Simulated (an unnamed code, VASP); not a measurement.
# BaF2 (Frankdicksonite) in two plane-wave programs

Aim: how closely do two programs agree when they are given the same cell, functional and k mesh?

Main program and level: unnamed code; plane waves, with VASP 6.6.1 beside it; relaxation of cell and atoms at PBE and relaxation of cell and atoms at RPBE.

## (1) Starting point

The structure is cubic, space group Fm-3m (No. 225). Conventional cell: a = 6.261 Å, b = 6.261 Å, c = 6.261 Å, α = 90.00°, β = 90.00°, γ = 90.00°. Nearest to Ba lie 8 F at 2.71 Å. F has 4 Ba at 2.71 Å nearest. Farther neighbours and most contacts between anions are not listed.

## (2) the unnamed code: relaxation of cell and atoms, PBE

The unnamed code runs on its default PAW (the set named soft_2) files.

The relaxed volume is the usual yardstick between codes: its relative difference is about their pressure difference at one cell divided by the bulk modulus.

Contents of input.yaml:

```yaml
crystal:
  lattice:
    - [0.0, 3.1307455606, 3.1307455606]
    - [3.1307455606, 0.0, 3.1307455606]
    - [3.1307455606, 3.1307455606, 0.0]
  atoms:
    - { symbol: Ba, position: [0.0, 0.0, 0.0] }
    - { symbol: F, position: [0.75, 0.75, 0.75] }
    - { symbol: F, position: [0.25, 0.25, 0.25] }
hamiltonian:
  xc: pbe
  pseudopotentials: { kind: paw }
kpoints:
  mp_grid: { grid: [6, 6, 6] }
scf:
  occupations: { method: gaussian, width: 0.03 }
relax:
  f_tol: 0.01
  max_steps: 60
  cell: { stress_tol: 0.05 }
output:
  forces: true
  stress: true
```

Launch:

```bash
$ dft run input.yaml --threads 4 --pin off --max-ram 9216MiB --backend cpu --events-out ev --progress --plain --runs-dir out
```

Numbers of over 12 decimals in the logs are rounded to 6 here.

Log:

```text
Engine: dft, aarch64-unknown-linux-gnu
Pseudopotentials: kind: paw
Pseudopotential: Ba, paw, valence charge 10, recommended cutoff 420 eV (normal), Ba.paw
Pseudopotential: F, paw, valence charge 7, recommended cutoff 420 eV (normal), F.paw
Functional definition: PBE
  parameter kappa = 0.804
  parameter beta = 0.066725
  exchange = pbe_x(kappa = kappa, mu = beta*pi^2/3)
  correlation = pbe_c(beta = beta)
Crystal: 3 atoms, lattice volume = 61.372 Å³
Basis set: ecut = 420 eV, 1243 PW (Γ), exchange–correlation on 60×60×60 points (8 copies of the dense FFT grid, shifted against one another)
Bands: 16, of which v1, the nominal top of the filled ones, is band 12 counted from 1 (11 counted from 0)
Symmetry: 48 space group operations
Space group: Fm-3m (ITA 225), of the structure as read, at distance tolerance 3.9e-5 Å
k-points: 16 of 216
Non-local potential: Ba, projectors of the file, l = 0: 3, l = 1: 2, l = 2: 2, l = 3: 2
Non-local potential: F, projectors of the file, l = 0: 2, l = 1: 2, l = 2: 1
PAW form: soft (Blöchl's): semilocal exchange-correlation on the pseudo side does not see the compensation charge
PAW one-centre angular grid: Ba, 194 points (default); XC on 64 Gauss nodes
PAW one-centre angular grid: F, 110 points (default); XC on 64 Gauss nodes
Initial density: superposition of atomic densities (neutral atoms: chi_scale 0, normalization atom), corrected by the library's trained network
Initial wavefunctions: pseudopotential atomic-orbital guess
Functional: x = pbe(κ = 0.804, μ = 0.219515), c = pbe(β = 0.066725)
SCF iter   1: F=—  HF=-7572.408299 eV  |F-HF|=—  |Δ(HF+E_count)|=         —  Δρ=8.31e-4  dr2=4.17e-4  ethr=1.77e-3  ⟨swp⟩=7.8  Hψ=1785  notcnv=0
preconditioner: auto → none  [insulator: Δε(μ)=6.707 eV  Ē_g=16.606 eV  σ=0.030 eV  W_gap=1.00  n_scr=14 (ndim 8)  ℏωp=23.2 eV  f_vac=0.138  D(μ)=0.00/eV (n_scr^D=0)  ε∞_Penn≈3.0]
SCF iter   2: F=—  HF=-7572.408956 eV  |F-HF|=—  |Δ(HF+E_count)|=   6.57e-4  Δρ=1.26e-3  dr2=6.51e-4  ethr=1.74e-6  ⟨swp⟩=2.1  Hψ=632  notcnv=0
SCF iter   3: F=—  HF=-7572.408849 eV  |F-HF|=—  |Δ(HF+E_count)|=   1.07e-4  Δρ=3.19e-4  dr2=4.56e-5  ethr=1.74e-6  ⟨swp⟩=2.0  Hψ=351  notcnv=0
SCF iter   4: F=—  HF=-7572.409035 eV  |F-HF|=—  |Δ(HF+E_count)|=   1.85e-4  Δρ=1.93e-4  dr2=2.04e-5  ethr=1.90e-7  ⟨swp⟩=2.4  Hψ=462  notcnv=0
SCF iter   5: F=—  HF=-7572.409031 eV  |F-HF|=—  |Δ(HF+E_count)|=   3.90e-6  Δρ=8.69e-5  dr2=3.91e-6  ethr=8.48e-8  ⟨swp⟩=2.2  Hψ=336  notcnv=0
SCF iter   6: F=—  HF=-7572.409030 eV  |F-HF|=—  |Δ(HF+E_count)|=   8.01e-7  Δρ=3.67e-5  dr2=7.34e-7  ethr=1.63e-8  ⟨swp⟩=2.2  Hψ=324  notcnv=0
SCF iter   7: F=-7572.409030 eV  HF=-7572.409030 eV  |F-HF|=3.82e-8  |Δ(HF+E_count)|=   1.90e-7  Δρ=8.84e-6  dr2=4.29e-8  ethr=4.17e-10  ⟨swp⟩=3.0  Hψ=1049  notcnv=0
SCF 1 converged in 7 iterations: F = -7572.409030 eV  dr2 = 4.29e-8
  greatest PAW one-centre occupation: 0.955 electrons in one spin orbital (limit 2), on the Ba atom at site 0 (counted from 0), in its partial waves of l = 0
relax step   1: F+E_penalty+E_count = -7572.40902968 eV  Δ(F+E_penalty+E_count) = +0.000e0 eV  max|allowed force component| = 6.168e-18 eV/Å  Δτ_max = 0.0000 Å  P = -0.383 GPa  Ω = 61.372 Å³  (7 SCF iters, dr2 threshold 1.00e-7 eV, accepted)
[...]
relax step   2: F+E_penalty+E_count = -7572.41092074 eV  Δ(F+E_penalty+E_count) = -1.891e-3 eV  max|allowed force component| = 3.315e-17 eV/Å  Δτ_max = 0.0000 Å  P = +0.494 GPa  Ω = 60.469 Å³  energy of the carried Pulay correction = +2.177e-3 eV  (5 SCF iters, dr2 threshold 3.00e-7 eV, rejected (line search))
[...]
relax step   3: F+E_penalty+E_count = -7572.41046598 eV  Δ(F+E_penalty+E_count) = -1.436e-3 eV  max|allowed force component| = 5.551e-17 eV/Å  Δτ_max = 0.0000 Å  P = -0.004 GPa  Ω = 60.975 Å³  energy of the carried Pulay correction = +9.541e-4 eV  (7 SCF iters, accepted)
[...]
relax step   4: F+E_penalty+E_count = -7572.40980675 eV  Δ(F+E_penalty+E_count) = +6.592e-4 eV  max|allowed force component| = 6.746e-17 eV/Å  Δτ_max = 0.0000 Å  P = -0.037 GPa  Ω = 60.975 Å³  stress off target by 3.68e-2 GPa  SCF on the basis re-selected at this cell (its energy is not comparable with the rows above)  (5 SCF iters)
basis re-selected at this cell: Δ(F+E_penalty+E_count) = +6.592e-4 eV, ΔP = -0.033 GPa vs the last step (what re-selecting the basis moved, of the pressure what is left beyond the Pulay correction that the steps carried, after the strain that the cell walked since its last selection, with what the two solves' SCF thresholds leave and, on support functions, any second-order correction that the steps lacked; it is no m [...]
SCF converged after 5 iterations
Free energy (F): -7572.409807 eV
Harris-Foulkes:  -7572.409807 eV  (|F-HF|=5.46e-12)
Internal energy: -7572.409807 eV  (E = F + TS)
E sigma→0 (E₀):  -7572.409807 eV
Fermi energy:    6.275281 eV
--- Per-component energies (eV) ---
  E_band       = -106.850482
  E_kinetic    = 583.042975
  E_local      = -1566.211274  (includes V_loc(G=0)·N_el)
  E_nonlocal   = 203.432489
  E_hartree    = 591.646110
  E_xc         = -329.895727
  E_vxc        = -342.917636  (∫ρ·V_xc dr)
  E_paw        = -5626.503663  (= ΣΔE_a)
  E_vpaw       = -167.493344  (= ΣTr[D̂ρ^β])
  E_aug_tail   = 0.004141  (compensation charges beyond the density's cutoff)
  E_ewald      = -1427.924858
  E_smearing   = -0.000000  (= −TS)
  E_closure    = -0.000000  (closes the sum)
  Σ components = -7572.409807   (vs F -7572.409807, Δ=0.00e0)
--- Forces (eV/Å), atoms counted from 1 ---
  atom   1  Ba    -0.00000000     0.00000000    -0.00000000
  atom   2  F     -0.00000000    -0.00000000    -0.00000000
  atom   3  F      0.00000000     0.00000000     0.00000000
  max |Σ_I F_I| component: 9.25e-18 eV/Å
--- Stress (GPa, compression-positive) ---
       -0.036843       0.000000       0.000000
        0.000000      -0.036843       0.000000
        0.000000       0.000000      -0.036843
  P = ⅓ Tr σ = -0.0368 GPa (-0.368 kbar)
--- Relaxed structure (3 steps of the walk, 2 accepted, 1 SCFs on fresh bases) ---
  F+E_penalty+E_count = -7572.40980675 eV   max|allowed force component| = 6.746e-17 eV/Å   (the final SCF, on the basis selected at the relaxed cell)
  cell:  # Å, volume = 60.9746 Å³
    - [0, 3.123966, 3.123966]
    - [3.123966, 0, 3.123966]
    - [3.123966, 3.123966, 0]
  atoms:
    - { symbol: Ba, position: [0, 0, 0] }
    - { symbol: F, position: [0.750000, 0.750000, 0.750000] }
    - { symbol: F, position: [0.250000, 0.250000, 0.250000] }
```

It took 2.1 s on 4 threads of Arm Neoverse V2, shared host; peak memory 0.4 GiB; 4.7 s of CPU time.

## (3) VASP: relaxation of cell and atoms, PBE

The same cell, functional, mesh and smearing now go to VASP, with its own data sets and cutoff.

Lines of VASP's logs that name or quote its potential files are left out.

Contents of INCAR:

```
SYSTEM = BaF2
PREC = Accurate
ENCUT = 520
EDIFF = 1E-06
NELM = 100
ISMEAR = 0
SIGMA = 0.03
LREAL = .FALSE.
ALGO = Normal
GGA = PE
NBANDS = 18
LORBIT = 11
LWAVE = .FALSE.
LCHARG = .FALSE.
KPAR = 4
IBRION = 2
NSW = 50
ISIF = 3
EDIFFG = -0.006
```

Contents of POSCAR:

```
BaF2
1.0
    0.0000000000      3.1307455606      3.1307455606
    3.1307455606      0.0000000000      3.1307455606
    3.1307455606      3.1307455606      0.0000000000
Ba F
1 2
Direct
    0.0000000000      0.0000000000      0.0000000000
    0.7500000000      0.7500000000      0.7500000000
    0.2500000000      0.2500000000      0.2500000000
```

Contents of KPOINTS:

```
Automatic mesh
0
Gamma
6 6 6
0 0 0
```

The projector-augmented-wave data sets are Ba_sv and F (PBE family, release 64).

Launch:

```bash
$ mpirun -np 4 vasp_std
```

Log:

```text
[banner, memory and clock lines left out]
running    4 mpi-ranks, on    1 nodes
 distrk:  each k-point on    1 cores,    4 groups
 distr:  one band on    1 cores,    1 groups

 POSCAR found type information on POSCAR BaF
 POSCAR found :  2 types and       3 ions
 LDA part: xc-table for (Slater+PW92), standard interpolation
 POSCAR, INCAR and KPOINTS ok, starting setup
 FFT: planning ... GRIDC
 FFT: planning ... GRID_SOFT
 FFT: planning ... GRID
 WAVECAR not read
 entering main loop
       N       E                     dE             d eps       ncg     rms          rms(c)
DAV:   1     0.153641308633E+03    0.15364E+03   -0.13058E+04   576   0.124E+03
DAV:   2    -0.110833594901E+02   -0.16472E+03   -0.15910E+03   726   0.273E+02
DAV:   3    -0.187959394506E+02   -0.77126E+01   -0.76895E+01   732   0.614E+01
DAV:   4    -0.189078795932E+02   -0.11194E+00   -0.11188E+00   752   0.678E+00
DAV:   5    -0.189115001962E+02   -0.36206E-02   -0.36203E-02   724   0.842E-01    0.845E+00
DAV:   6    -0.171061614105E+02    0.18053E+01   -0.82957E+00   598   0.220E+01    0.410E+00
DAV:   7    -0.170993555275E+02    0.68059E-02   -0.30221E-01   628   0.435E+00    0.210E+00
DAV:   8    -0.171169318010E+02   -0.17576E-01   -0.63520E-02   640   0.273E+00    0.284E-01
DAV:   9    -0.171241530882E+02   -0.72213E-02   -0.11541E-02   696   0.747E-01    0.138E-01
DAV:  10    -0.171272002727E+02   -0.30472E-02   -0.34735E-03   596   0.395E-01    0.426E-02
DAV:  11    -0.171271877342E+02    0.12539E-04   -0.26321E-04   740   0.125E-01    0.204E-02
DAV:  12    -0.171272082067E+02   -0.20472E-04   -0.58580E-05   600   0.534E-02    0.267E-03
DAV:  13    -0.171272085221E+02   -0.31543E-06   -0.80056E-07   632   0.703E-03
   1 F= -.17127209E+02 E0= -.17127209E+02  d E =-.171272E+02
 curvature:   0.00 expect dE= 0.000E+00 dE for cont linesearch  0.000E+00
 trial: gam= 0.00000 g(F)=  0.103E-49 g(S)=  0.224E-02 ort = 0.000E+00 (trialstep = 0.100E+01)
 search vector abs. value=  0.224E-02
 bond charge predicted
       N       E                     dE             d eps       ncg     rms          rms(c)
DAV:   1    -0.171529957743E+02   -0.25788E-01   -0.50112E-01   580   0.585E+00    0.124E+00
DAV:   2    -0.171304351965E+02    0.22561E-01   -0.11487E-01   590   0.239E+00    0.213E-01
DAV:   3    -0.171287188446E+02    0.17164E-02   -0.37964E-03   634   0.497E-01    0.122E-01
DAV:   4    -0.171282451648E+02    0.47368E-03   -0.21904E-03   802   0.282E-01    0.340E-02
DAV:   5    -0.171282555582E+02   -0.10393E-04   -0.37100E-05   634   0.493E-02    0.203E-02
DAV:   6    -0.171282625760E+02   -0.70179E-05   -0.21224E-05   680   0.375E-02    0.503E-03
DAV:   7    -0.171282631658E+02   -0.58974E-06   -0.14120E-06   636   0.709E-03
   2 F= -.17128263E+02 E0= -.17128263E+02  d E =-.105464E-02
 trial-energy change:   -0.001055  1 .order   -0.001052   -0.002245    0.000141
 step:   0.9411(harm=  0.9411)  dis= 0.00000  next Energy=   -17.128265 (dE=-0.106E-02)
 reached required accuracy - stopping structural energy minimisation
```

Hardware: 4 MPI ranks of AMD EPYC 7R43 (Zen 3), shared host.

OUTCAR, selected parts (step 3):

```text
ion  position               nearest neighbor table
   1  0.000  0.000  0.000-   2 2.71   2 2.71   2 2.71   2 2.71   3 2.71   3 2.71   3 2.71   3 2.71

  LATTYP: Found a face centered cubic cell.
 ALAT       =     6.2614911212

 Subroutine GETGRP returns: Found 48 space group operations
 (whereof 48 operations were pure point group operations)

The static configuration has the point symmetry O_h .

 Found     16 irreducible k-points:

   k-points           NKPTS =     16   k-points in BZ     NKDIM =     16   number of bands    NBANDS=     18

   dimension x,y,z NGX =    36 NGY =   36 NGZ =   36
   dimension x,y,z NGXF=    72 NGYF=   72 NGZF=   72

   ENCUT  =  520.0 eV  38.22 Ry    6.18 a.u.   8.23  8.23  8.23*2*pi/ulx,y,z

   NELECT =      24.0000    total number of electrons

 k-points in reciprocal lattice and weights: Automatic mesh
   0.00000000  0.00000000  0.00000000       0.005
   0.16666667  0.00000000  0.00000000       0.037
   0.33333333  0.00000000  0.00000000       0.037
   0.50000000  0.00000000  0.00000000       0.019
   0.16666667  0.16666667  0.00000000       0.028
   0.33333333  0.16666667  0.00000000       0.111
   0.50000000  0.16666667  0.00000000       0.111
  -0.33333333  0.16666667  0.00000000       0.111
  -0.16666667  0.16666667  0.00000000       0.056
[...]
-0.33333333  0.33333333  0.16666667       0.111
  -0.33333333  0.50000000  0.16666667       0.056

 average (electrostatic) potential at core
       1 -37.3796       2 -77.6592       3 -77.6592

 E-fermi :  -2.0182

 k-point     1 :       0.0000    0.0000    0.0000
  band No.  band energies     occupation
    ...
      8      -3.6042      2.00000
      9      -3.6042      2.00000
     10      -2.2860      2.00000
     11      -2.2860      2.00000
     12      -2.2860      2.00000
     13       4.3603      0.00000
     14       6.8009      0.00000
     15       6.8009      0.00000
     16       8.8421      0.00000
     17       8.8421      0.00000
    ...

 k-point     2 :       0.1667    0.0000    0.0000
  band No.  band energies     occupation
    ...
      8      -3.5004      2.00000
      9      -3.3515      2.00000
     10      -2.4591      2.00000
     11      -2.3236      2.00000
     12      -2.3236      2.00000
     13       4.9388      0.00000
     14       6.7842      0.00000
     15       6.7842      0.00000
     16       8.5429      0.00000
     17       8.8707      0.00000
    ...

 k-point     3 :       0.3333    0.0000    0.0000
  band No.  band energies     occupation
    ...
      8      -3.3063      2.00000
      9      -2.8406      2.00000
     10      -2.7313      2.00000
     11      -2.3802      2.00000
     12      -2.3802      2.00000
     13       6.0263      0.00000
     14       6.7757      0.00000
     15       6.7757      0.00000
     16       7.9587      0.00000
     17       8.9689      0.00000
    ...

  Total       -0.0135039     -0.0135039     -0.0135039      0.0000000      0.0000000     -0.0000000
  in kB       -0.3488857     -0.3488857     -0.3488857      0.0000000      0.0000000     -0.0000000
  external PRESSURE =      -0.3488857 kB  Pullay stress =       0.0000000 kB

  energy-cutoff  :      520.00
  volume of cell :       62.01
      direct lattice vectors                 reciprocal lattice vectors
    -0.000000000  3.141606036  3.141606036    -0.159154265  0.159154265  0.159154265
     3.141606036 -0.000000000  3.141606036     0.159154265 -0.159154265  0.159154265
     3.141606036  3.141606036 -0.000000000     0.159154265  0.159154265 -0.159154265

 POSITION                                       TOTAL-FORCE (eV/Angst)
 -----------------------------------------------------------------------------------
      6.28321      6.28321      6.28321         0.000000      0.000000     -0.000000
      4.71241      4.71241      4.71241        -0.000000     -0.000000     -0.000000
      1.57080      1.57080      1.57080         0.000000      0.000000      0.000000
 -----------------------------------------------------------------------------------
    total drift:                                0.000000      0.000000      0.000000

  FREE ENERGIE OF THE ION-ELECTRON SYSTEM (eV)
  ---------------------------------------------------
  free  energy   TOTEN  =       -17.1282631658 eV

  energy  without entropy=      -17.1282631658  energy(sigma->0) =      -17.12826317

 reached required accuracy - stopping structural energy minimisation

 total charge
# of ion       s       p       d       tot
------------------------------------------
    1        1.996   5.646   0.212   7.854
    2        1.734   4.355   0.000   6.090
    3        1.734   4.355   0.000   6.090
--------------------------------------------------
tot          5.465  14.356   0.212  20.033

[... 3 further parts left out ...]
```

## (4) Comparison

Known differences besides the PAW data sets themselves: both relaxations stop at a tolerance, which leaves soft axes loose, and VASP keeps its plane-wave basis; the cutoff is 420 eV in the unnamed code and 520 eV in VASP; VASP leaves aspherical gradient terms in its spheres out (LASPH is not set), the unnamed code keeps them; the unnamed code adds a Pulay correction to the stress that steers its cell, VASP none. Total energies have different zeros and are not compared.

Both answers:

| quantity | unnamed code | VASP | difference |
| --- | --- | --- | --- |
| volume (Å³) | 60.97 | 62.01 | -1.68 % |
| edge a after relaxation, in the typed setting (Å) | 4.418 | 4.443 | -0.56 % |

The walks stopped with -0.04 GPa left in the unnamed code and -0.03 GPa in VASP; each walk ends within a tolerance, so the volume difference is uncertain by about these residues over the bulk modulus, most in soft cells.

A further unnamed-code single point at VASP's end cell gives -0.91 GPa where VASP has -0.03 GPa.

(Continued in part 2 of 2.)

[Lines on the potential files, build, host, timing and source positions are cut from VASP's logs without a mark.]

[Logs are printed without paths, hosts, clocks, repeated set-up lines and the standing remarks that a program may print on its own settings, such as how far it seeks lower states.]

[Hosts, paths, dates, database ids (printed as entryN), source tags and the programs' standing remarks are cut or masked in the printed files.]
